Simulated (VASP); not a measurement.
Here is a VASP 6.6.1 calculation.

INCAR

```
SYSTEM = SrAl2
PREC = Accurate ; ENCUT = 520
EDIFF = 1E-6 ; ISMEAR = 0
SIGMA = 0.05 ; LREAL = .FALSE.
LASPH = .TRUE. ; NELM = 60
ALGO = Normal ; ISIF = 2
LWAVE = .FALSE. ; LCHARG = .TRUE.
LDIPOL = .TRUE. ; IDIPOL = 3
DIPOL = 0.5 0.5 0.500 ; GGA = PE
LELF = .TRUE. ; LVHAR = .TRUE.
LVACPOTAV = .TRUE.
```

KPOINTS

```
regular mesh
0
G
  6 6 1
  0 0 0
```

Contents of POSCAR:

```
SrAl2
1.0
    4.4654826100      0.0000000000      0.0000000000
    0.0000000000      4.4654826100      0.0000000000
    0.0000000000      0.0000000000     28.0453586966
Sr Al
4 8
Direct
    0.0000000000      0.5000000000      0.2674239285
    0.5000000000      0.0000000000      0.4508423784
    0.0000000000      0.5000000000      0.5491576216
    0.5000000000      0.0000000000      0.7325760715
    0.5000000000      0.0000000000      0.3021967265
    0.0000000000      0.0000000000      0.3591331534
    0.5000000000      0.5000000000      0.3591331534
    0.0000000000      0.5000000000      0.4160695804
    0.5000000000      0.0000000000      0.5839304196
    0.0000000000      0.0000000000      0.6408668466
    0.5000000000      0.5000000000      0.6408668466
    0.0000000000      0.5000000000      0.6978032735
```

Potentials or basis: VASP PAW PBE potentials, release 64 (Sr_sv, Al).

Run with:

```sh
$ cat potpaw_PBE.64/Sr_sv/POTCAR potpaw_PBE.64/Al/POTCAR > POTCAR
$ mpirun -np 1 vasp_std > vasp.out
```

Question: Estimate the work function of the upper face.

Answer: 2.45 eV.

Question: Estimate the work function of the lower face.

Answer: 2.45 eV.

Question: Predict the largest force.

Answer: 0.122 eV/Å.

Question: What does it give for the band gap on the k mesh?

Answer: None (metal or under the smearing width).

Forces on the atoms (eV/Å):
```
Sr   0.000  0.000  0.003
Sr   0.000  0.000  0.039
Sr   0.000  0.000 -0.039
Sr   0.000  0.000 -0.003
Al   0.000  0.000 -0.117
Al   0.000  0.000 -0.010
Al   0.000  0.000 -0.010
Al   0.000  0.000  0.122
Al   0.000  0.000 -0.122
Al   0.000  0.000  0.010
Al   0.000  0.000  0.010
Al   0.000  0.000  0.117
```

Run time: the VASP run behind this needed 5.8 min on one MPI rank of Intel Xeon 6975P-C (Granite Rapids). The host was shared with other jobs, which can slow a run.
